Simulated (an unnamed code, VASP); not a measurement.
# YSb in two plane-wave programs, part 2 of 2

One calculation is typed for both programs; each brings its own data sets and cutoff. How far apart do they land?

VASP 6.6.1 and the unnamed code.

So far. Step 3 (VASP: band structure, LDA): The run ends at a pressure of 0.12 GPa.

## Step 5: VASP: band structure, LDA, spin-orbit coupling

Level of this step: LDA, spin-orbit coupling; plane waves and PAW (Sb, Y_sv) (VASP).

Levels along a path test the potential and the projectors away from the mesh points. The cell compared in this pair holds 58.56 Å³, against 55.71 Å³ for the pair before.

Contents of INCAR:

```
SYSTEM = YSb
PREC = Accurate
ENCUT = 350
EDIFF = 1E-06
NELM = 100
ISMEAR = 0
SIGMA = 0.03
LREAL = .FALSE.
ALGO = Normal
GGA = CA
LNONCOLLINEAR = .TRUE.
MAGMOM = 0 0 0 0 0 0
NBANDS = 28
GGA_COMPAT = .FALSE.
LASPH = .TRUE.
LSORBIT = .TRUE.
LMAXMIX = 4
LORBIT = 11
LWAVE = .FALSE.
LCHARG = .FALSE.
KPAR = 4
```

Contents of POSCAR:

```
YSb
1.0
    0.0000000000      3.0822500000      3.0822500000
    3.0822500000      0.0000000000      3.0822500000
    3.0822500000      3.0822500000      0.0000000000
Sb Y
1 1
Direct
    0.0000000000      0.0000000000      0.0000000000
    0.5000000000      0.5000000000      0.5000000000
```

Contents of KPOINTS:

```
Automatic mesh
0
Gamma
6 6 6
0 0 0
```

Contents of KPOINTS_OPT:

```
Line mode
10
Line-mode
Reciprocal
  0.00000000   0.00000000   0.00000000 GAMMA
  0.50000000   0.00000000   0.50000000 X

  0.50000000   0.00000000   0.50000000 X
  0.50000000   0.25000000   0.75000000 W

  0.50000000   0.25000000   0.75000000 W
  0.37500000   0.37500000   0.75000000 K

  0.37500000   0.37500000   0.75000000 K
  0.00000000   0.00000000   0.00000000 GAMMA

  0.00000000   0.00000000   0.00000000 GAMMA
  0.50000000   0.50000000   0.50000000 L

  0.50000000   0.50000000   0.50000000 L
  0.62500000   0.25000000   0.62500000 U

  0.62500000   0.25000000   0.62500000 U
  0.50000000   0.25000000   0.75000000 W

  0.50000000   0.25000000   0.75000000 W
  0.50000000   0.50000000   0.50000000 L

  0.50000000   0.50000000   0.50000000 L
  0.37500000   0.37500000   0.75000000 K

  0.62500000   0.25000000   0.62500000 U
  0.50000000   0.00000000   0.50000000 X
```

PAW data sets: Sb and Y_sv (LDA family, release 64).

The run is started by

```console
> mpirun -np 4 vasp_ncl
```

Numbers of over 12 decimals in the logs are rounded to 6 here.

Log:

```text
[... set-up lines as in an earlier step ...]
 entering main loop
       N       E                     dE             d eps       ncg     rms          rms(c)
DAV:   1     0.642107464842E+02    0.64211E+02   -0.53863E+03   904   0.745E+02
DAV:   2    -0.896557648232E+01   -0.73176E+02   -0.68799E+02  1068   0.213E+02
DAV:   3    -0.147864115649E+02   -0.58208E+01   -0.57206E+01  1492   0.422E+01
DAV:   4    -0.151651237965E+02   -0.37871E+00   -0.37539E+00  1224   0.100E+01
[...]
DAV:  12    -0.143176371958E+02   -0.12046E-05   -0.76679E-05  1168   0.528E-02    0.149E-02
DAV:  13    -0.143176359521E+02    0.12437E-05   -0.60091E-06   968   0.182E-02    0.840E-03
DAV:  14    -0.143176361154E+02   -0.16332E-06   -0.15899E-06   916   0.948E-03
   1 F= -.14317636E+02 E0= -.14317629E+02  d E =-.132662E-04  mag=     0.0000     0.0000     0.0000
 Start KPOINTS_OPT (optional k-point list driver)
k-point batch [1-16\100]
       N       E                     dE             ncg
DAV:   1    -0.147517116609E+04   -0.60825E+04      912
DAV:   2    -0.255350984305E+04   -0.10783E+04     1132
DAV:   3    -0.264304866433E+04   -0.89539E+02     1388
DAV:   4    -0.264875867228E+04   -0.57100E+01     1196
DAV:   5    -0.264890408896E+04   -0.14542E+00     1176
DAV:   6    -0.264890535257E+04   -0.12636E-02     1116
DAV:   7    -0.264890538166E+04   -0.29086E-04     1212
DAV:   8    -0.264890538190E+04   -0.24564E-06      788
[...]
k-point batch [97-100\100]
       N       E                     dE             ncg
DAV:   2     0.432712107503E+04   -0.26188E+03      300
DAV:   3     0.430627509150E+04   -0.20846E+02      340
DAV:   4     0.430535026725E+04   -0.92482E+00      304
DAV:   5     0.430533132454E+04   -0.18943E-01      288
DAV:   6     0.430533120860E+04   -0.11593E-03      280
DAV:   7     0.430533120259E+04   -0.60117E-05      304
DAV:   8     0.430533120255E+04   -0.44651E-07      208
```

From OUTCAR (step 5):

```text
  Total       -1.1754971     -1.1754971     -1.1754971      0.0000000     -0.0000000     -0.0000000
  in kB      -32.1587071    -32.1587071    -32.1587071      0.0000000     -0.0000000     -0.0000000
  external PRESSURE =     -32.1587071 kB  Pullay stress =       0.0000000 kB

 POSITION                                       TOTAL-FORCE (eV/Angst)
 -----------------------------------------------------------------------------------
      0.00000      0.00000      0.00000        -0.000000     -0.000000     -0.000000
      3.08225      3.08225      3.08225         0.000000      0.000000      0.000000
 -----------------------------------------------------------------------------------
    total drift:                                0.000000      0.000000      0.000000

  FREE ENERGIE OF THE ION-ELECTRON SYSTEM (eV)
  ---------------------------------------------------
  free  energy   TOTEN  =       -14.3176361154 eV

  energy  without entropy=      -14.3176228492  energy(sigma->0) =      -14.31762948

 magnetization (x)
# of ion       s       p       d       f       tot
--------------------------------------------------
    1        0.000   0.000   0.000   0.000   0.000
    2       -0.000  -0.000   0.000   0.000  -0.000
--------------------------------------------------
tot         -0.000  -0.000   0.000   0.000  -0.000

 magnetization (y)
# of ion       s       p       d       f       tot
--------------------------------------------------
    1        0.000   0.000   0.000   0.000   0.000
    2        0.000   0.000   0.000  -0.000   0.000
--------------------------------------------------
tot          0.000   0.000   0.000  -0.000   0.000

 magnetization (z)
# of ion       s       p       d       f       tot
--------------------------------------------------
    1       -0.000  -0.000  -0.000   0.000  -0.000
    2        0.000  -0.000   0.000  -0.000   0.000
--------------------------------------------------
tot          0.000  -0.000  -0.000  -0.000  -0.000

[... 3 further parts left out ...]
[key lines of the parts left out:]
E-fermi :   4.9387
```

The run ends at a pressure of -3.22 GPa.

## Step 6: unnamed code: band structure, LDA, spin-orbit coupling

The same cell, functional (in two slightly different forms), mesh and smearing now go to the unnamed code, which takes its cutoff from its data sets.

Contents of input.yaml:

```yaml
crystal:
  lattice:
    - [0.0, 3.08225, 3.08225]
    - [3.08225, 0.0, 3.08225]
    - [3.08225, 3.08225, 0.0]
  atoms:
    - { symbol: Sb, position: [0.0, 0.0, 0.0] }
    - { symbol: "Y", position: [0.5, 0.5, 0.5] }
hamiltonian:
  xc: lda
  pseudopotentials: { kind: paw_fr }
magnetization:
  noncollinear: true
  spin_orbit: true
kpoints:
  mp_grid: { grid: [6, 6, 6] }
  band_path:
    path:
      - [0.0, 0.0, 0.0]
      - [0.16667, 0.0, 0.16667]
      - [0.33333, 0.0, 0.33333]
      - [0.5, 0.0, 0.5]
      - [0.5, 0.08333, 0.58333]
      - [0.5, 0.19444, 0.69444]
      - [0.5, 0.25, 0.75]
      - [0.45833, 0.29167, 0.75]
      - [0.40278, 0.34722, 0.75]
      - [0.375, 0.375, 0.75]
      - [0.20833, 0.20833, 0.41667]
      - [0.08333, 0.08333, 0.16667]
      - [0.0, 0.0, 0.0]
      - [0.22222, 0.22222, 0.22222]
      - [0.38889, 0.38889, 0.38889]
      - [0.51389, 0.47222, 0.51389]
      - [0.55556, 0.38889, 0.55556]
      - [0.61111, 0.27778, 0.61111]
      - [0.61111, 0.25, 0.63889]
      - [0.56944, 0.25, 0.68056]
      - [0.51389, 0.25, 0.73611]
      - [0.5, 0.27778, 0.72222]
      - [0.5, 0.38889, 0.61111]
      - [0.5, 0.47222, 0.52778]
      - [0.48611, 0.48611, 0.52778]
      - [0.43056, 0.43056, 0.63889]
      - [0.38889, 0.38889, 0.72222]
      - [0.59722, 0.19444, 0.59722]
      - [0.55556, 0.11111, 0.55556]
      - [0.5, 0.0, 0.5]
    npoints: 1
scf:
  occupations: { method: gaussian, width: 0.03 }
  n_extra_bands: 14
output:
  forces: true
  stress: true
  eigenvalues: true
```

The run is started by

```console
> dft run input.yaml --threads 2 --pin off --max-ram 4608MiB --backend cpu --events-out ev --progress --plain --runs-dir out
```

Log:

```text
[...]
non-collinear run that drives no moment, with spin-orbit: no starting moment large enough to seed its density (crystal.atoms[].spin), no starting occupations that ask for one, no magnetisation constraint and no magnetic field, so the semilocal B_xc is pinned to zero
Crystal: 2 atoms, lattice volume = 58.564 Å³
Basis set: ecut = 420 eV, 1139 PW (Γ)
[...]
k-point 1: bands = [... 22 lower, 9.2987, 9.2987, 9.5539, 9.5539, 11.3351, 11.3351, 11.3467, 11.3467, ... 10 higher]
  k-point 2: bands = [... 22 lower, 8.2862, 8.2862, 8.5609, 8.5609, 11.9824, 11.9824, 12.1485, 12.1485, ... 10 higher]
  k-point 15: bands = [... 22 lower, 7.8051, 7.8051, 8.0658, 8.0658, 11.2317, 11.2317, 12.6372, 12.6372, ... 10 higher]
[key lines of the parts left out:]
SCF converged after 7 iterations
Magnetization: |M| = 0.0000 μB,  M = (+0.0000, +0.0000, +0.0000) μB
Free energy (F): -10086.849677 eV
Fermi energy:    9.766271 eV
P = ⅓ Tr σ = -3.3772 GPa (-33.772 kbar)
```

Elapsed: 5.2 s, on 2 threads of Intel Xeon Platinum 8375C at 2.90GHz (Ice Lake), shared host; peak memory 0.55 GiB.

## Step 7: Side by side

What differs besides the data sets and the points named for the pairs above, as far as they apply: spin-orbit coupling enters by fully relativistic files in the unnamed code and inside the spheres in VASP; the data sets hold 26 valence electrons in the unnamed code (fully relativistic PAW (standard-fr) files) and 16 in VASP. Total energies have different zeros and are not compared.

The two programs side by side:

| quantity | unnamed code | VASP | difference |
| --- | --- | --- | --- |
| pressure (GPa) | -3.38 | -3.22 | -0.16 |

Levels from 3 eV below to 2 eV above the Fermi level differ by 14 meV r.m.s. and 53 meV at most; each VASP level is matched to the nearest of the unnamed code, which flatters the figure a little.

## Step 8: VASP: band structure, r2SCAN, spin-orbit coupling

Levels along a path test the potential and the projectors away from the mesh points.

INCAR: that of step 5 with these lines changed.

```diff
@@ -9,3 +9,4 @@
 ALGO = Normal
-GGA = CA
+METAGGA = R2SCAN
+LASPH = .TRUE.
 LNONCOLLINEAR = .TRUE.
@@ -14,3 +15,2 @@
 GGA_COMPAT = .FALSE.
-LASPH = .TRUE.
 LSORBIT = .TRUE.
```

POSCAR is that of step 5.

KPOINTS is that of step 5.

KPOINTS_OPT is that of step 5.

The projector-augmented-wave data sets are Sb and Y_sv (PBE family, release 64).

The run is started by

```console
> mpirun -np 4 vasp_ncl
```

Log:

```text
[banner, memory and clock lines left out]
running    4 mpi-ranks, on    1 nodes
[...]
|                                                                             |
|               ----> ADVICE to this user running VASP <----                  |
|                                                                             |
|     You enforced a specific xc type in the INCAR file but a different       |
|     [... a line on the potential file left out ...]
|     I HOPE YOU KNOW WHAT YOU ARE DOING!                                     |
|                                                                             |

 LDA part: xc-table for (None), standard interpolation
 POSCAR, INCAR and KPOINTS ok, starting setup
[...]
entering main loop
       N       E                     dE             d eps       ncg     rms          rms(c)
DAV:   1     0.271509548716E+02    0.27151E+02   -0.56205E+03   904   0.772E+02
DAV:   2    -0.460266626915E+02   -0.73178E+02   -0.68750E+02  1052   0.219E+02
[...]
DAV:  13    -0.488857591743E+02   -0.55427E-06   -0.79160E-06  1160   0.188E-02
   1 F= -.48885759E+02 E0= -.48885758E+02  d E =-.189693E-05  mag=    -0.0000     0.0000    -0.0000
 Start KPOINTS_OPT (optional k-point list driver)
k-point batch [1-16\100]
       N       E                     dE             ncg
DAV:   1    -0.158689897417E+04   -0.61942E+04      912
DAV:   2    -0.269532135872E+04   -0.11084E+04     1124
DAV:   3    -0.278662078780E+04   -0.91299E+02     1368
DAV:   4    -0.279306734571E+04   -0.64466E+01     1228
DAV:   5    -0.279323830449E+04   -0.17096E+00     1184
DAV:   6    -0.279323977727E+04   -0.14728E-02     1144
DAV:   7    -0.279323980598E+04   -0.28707E-04     1212
DAV:   8    -0.279323980628E+04   -0.29989E-06      784
[...]
k-point batch [97-100\100]
       N       E                     dE             ncg
DAV:   1     0.456091552759E+04   -0.20460E+04      240
DAV:   2     0.429079300716E+04   -0.27012E+03      292
DAV:   3     0.426939995584E+04   -0.21393E+02      340
DAV:   4     0.426842178050E+04   -0.97818E+00      304
DAV:   5     0.426840310111E+04   -0.18679E-01      304
DAV:   6     0.426840299641E+04   -0.10471E-03      272
DAV:   7     0.426840299111E+04   -0.52973E-05      304
DAV:   8     0.426840299107E+04   -0.37478E-07      208
```

Parts of OUTCAR (step 8):

```text
  Total        0.5591689      0.5591689      0.5591689     -0.0000000     -0.0000000      0.0000000
  in kB       15.2974841     15.2974841     15.2974841     -0.0000000     -0.0000000      0.0000000
  external PRESSURE =      15.2974841 kB  Pullay stress =       0.0000000 kB

 POSITION                                       TOTAL-FORCE (eV/Angst)
 -----------------------------------------------------------------------------------
      0.00000      0.00000      0.00000         0.000000      0.000000     -0.000000
      3.08225      3.08225      3.08225        -0.000000     -0.000000      0.000000
 -----------------------------------------------------------------------------------
    total drift:                                0.000000      0.000000      0.000000

  FREE ENERGIE OF THE ION-ELECTRON SYSTEM (eV)
  ---------------------------------------------------
  free  energy   TOTEN  =       -48.8857591743 eV

  energy  without entropy=      -48.8857572774  energy(sigma->0) =      -48.88575823

 magnetization (x)
# of ion       s       p       d       f       tot
--------------------------------------------------
    1        0.000   0.000   0.000   0.000   0.000
    2        0.000   0.000   0.000  -0.000   0.000
--------------------------------------------------
tot          0.000   0.000   0.000  -0.000   0.000

 magnetization (y)
# of ion       s       p       d       f       tot
--------------------------------------------------
    1        0.000   0.000  -0.000   0.000  -0.000
    2       -0.000  -0.000   0.000   0.000  -0.000
--------------------------------------------------
tot         -0.000  -0.000  -0.000   0.000  -0.000

 magnetization (z)
# of ion       s       p       d       f       tot
--------------------------------------------------
    1       -0.000   0.000  -0.000   0.000  -0.000
    2        0.000   0.000  -0.000   0.000  -0.000
--------------------------------------------------
tot         -0.000   0.000  -0.000   0.000  -0.000

[... 2 parts as in an earlier step ...]

[... 1 further part left out ...]
[key lines of the parts left out:]
E-fermi :   5.1732
```

The run ends at a pressure of 1.53 GPa.

## Step 9: unnamed code: band structure, r2SCAN, spin-orbit coupling

The same cell, functional, mesh and smearing now go to the unnamed code, which takes its cutoff from its data sets.

input.yaml: that of step 6 with these lines changed.

```diff
@@ -9,3 +9,3 @@
 hamiltonian:
-  xc: lda
+  xc: r2scan
   pseudopotentials: { kind: paw_fr }
```

The run is started by

```console
> dft run input.yaml --threads 2 --pin off --max-ram 4608MiB --backend cpu --events-out ev --progress --plain --runs-dir out
```

Log:

```text
[...]
Crystal: 2 atoms, lattice volume = 58.564 Å³
Basis set: ecut = 500 eV, 1459 PW (Γ), exchange–correlation on 128×128×128 points (64 copies of the dense FFT grid, shifted against one another)
Bands: 40, of which v1, the nominal top of the filled ones, is band 26 counted from 1 (25 counted from 0)
[...]
k-point 1: bands = [... 22 lower, 9.5113, 9.5113, 9.7561, 9.7561, 11.8819, 11.8819, 11.8845, 11.8845, ... 10 higher]
  k-point 2: bands = [... 22 lower, 8.4455, 8.4455, 8.7115, 8.7115, 12.6394, 12.6394, 12.7461, 12.7461, ... 10 higher]
  k-point 15: bands = [... 22 lower, 7.9519, 7.9519, 8.2137, 8.2137, 11.7279, 11.7279, 13.2359, 13.2359, ... 10 higher]
[key lines of the parts left out:]
SCF converged after 7 iterations
Magnetization: |M| = 0.0000 μB,  M = (+0.0000, +0.0000, +0.0000) μB
Free energy (F): -10346.187955 eV
Fermi energy:    10.128029 eV
P = ⅓ Tr σ = 1.4810 GPa (14.810 kbar)
```

Elapsed: 11 s, on 2 threads; peak memory 0.69 GiB.

## Step 10: Comparison

What differs besides the data sets and the points named for the pairs above, as far as they apply: VASP keeps PBE cores, the unnamed code makes them for the functional; the cutoff is 500 eV in the unnamed code and 350 eV in VASP. Total energies have different zeros and are not compared.

Compared:

| quantity | unnamed code | VASP | difference |
| --- | --- | --- | --- |
| pressure (GPa) | 1.48 | 1.53 | -0.05 |

Levels from 3 eV below to 2 eV above the Fermi level differ by 7 meV r.m.s. and 32 meV at most; each VASP level is matched to the nearest of the unnamed code, which flatters the figure a little. The unnamed code's pressure holds a Pulay correction of 0.03 GPa; VASP's holds none.

## Step 11: Summary of results

```yaml
r_m_s_difference_of_levels_near_the_fermi_level_band_structure_lda: 9.4 meV
r_m_s_difference_of_levels_near_the_fermi_level_band_structure_lda_spin_orbit_coupling: 14 meV
r_m_s_difference_of_levels_near_the_fermi_level_band_structure_r2scan_spin_orbit_coupling: 7.5 meV
```

The r.m.s. difference of levels near the Fermi level is 14 meV (band structure, LDA, spin-orbit coupling), within the 80 meV picked in this series as the mark of a large difference. Differences of this kind measure data sets and numerical settings, not the functional's error against experiment.

[Lines on the potential files, build, host, timing and source positions are cut from VASP's logs without a mark.]

[Logs are printed without paths, hosts, clocks, repeated set-up lines and the standing remarks that a program may print on its own settings, such as how far it seeks lower states.]

[Hosts, paths, dates, database ids (printed as entryN), source tags and the programs' standing remarks are cut or masked in the printed files.]
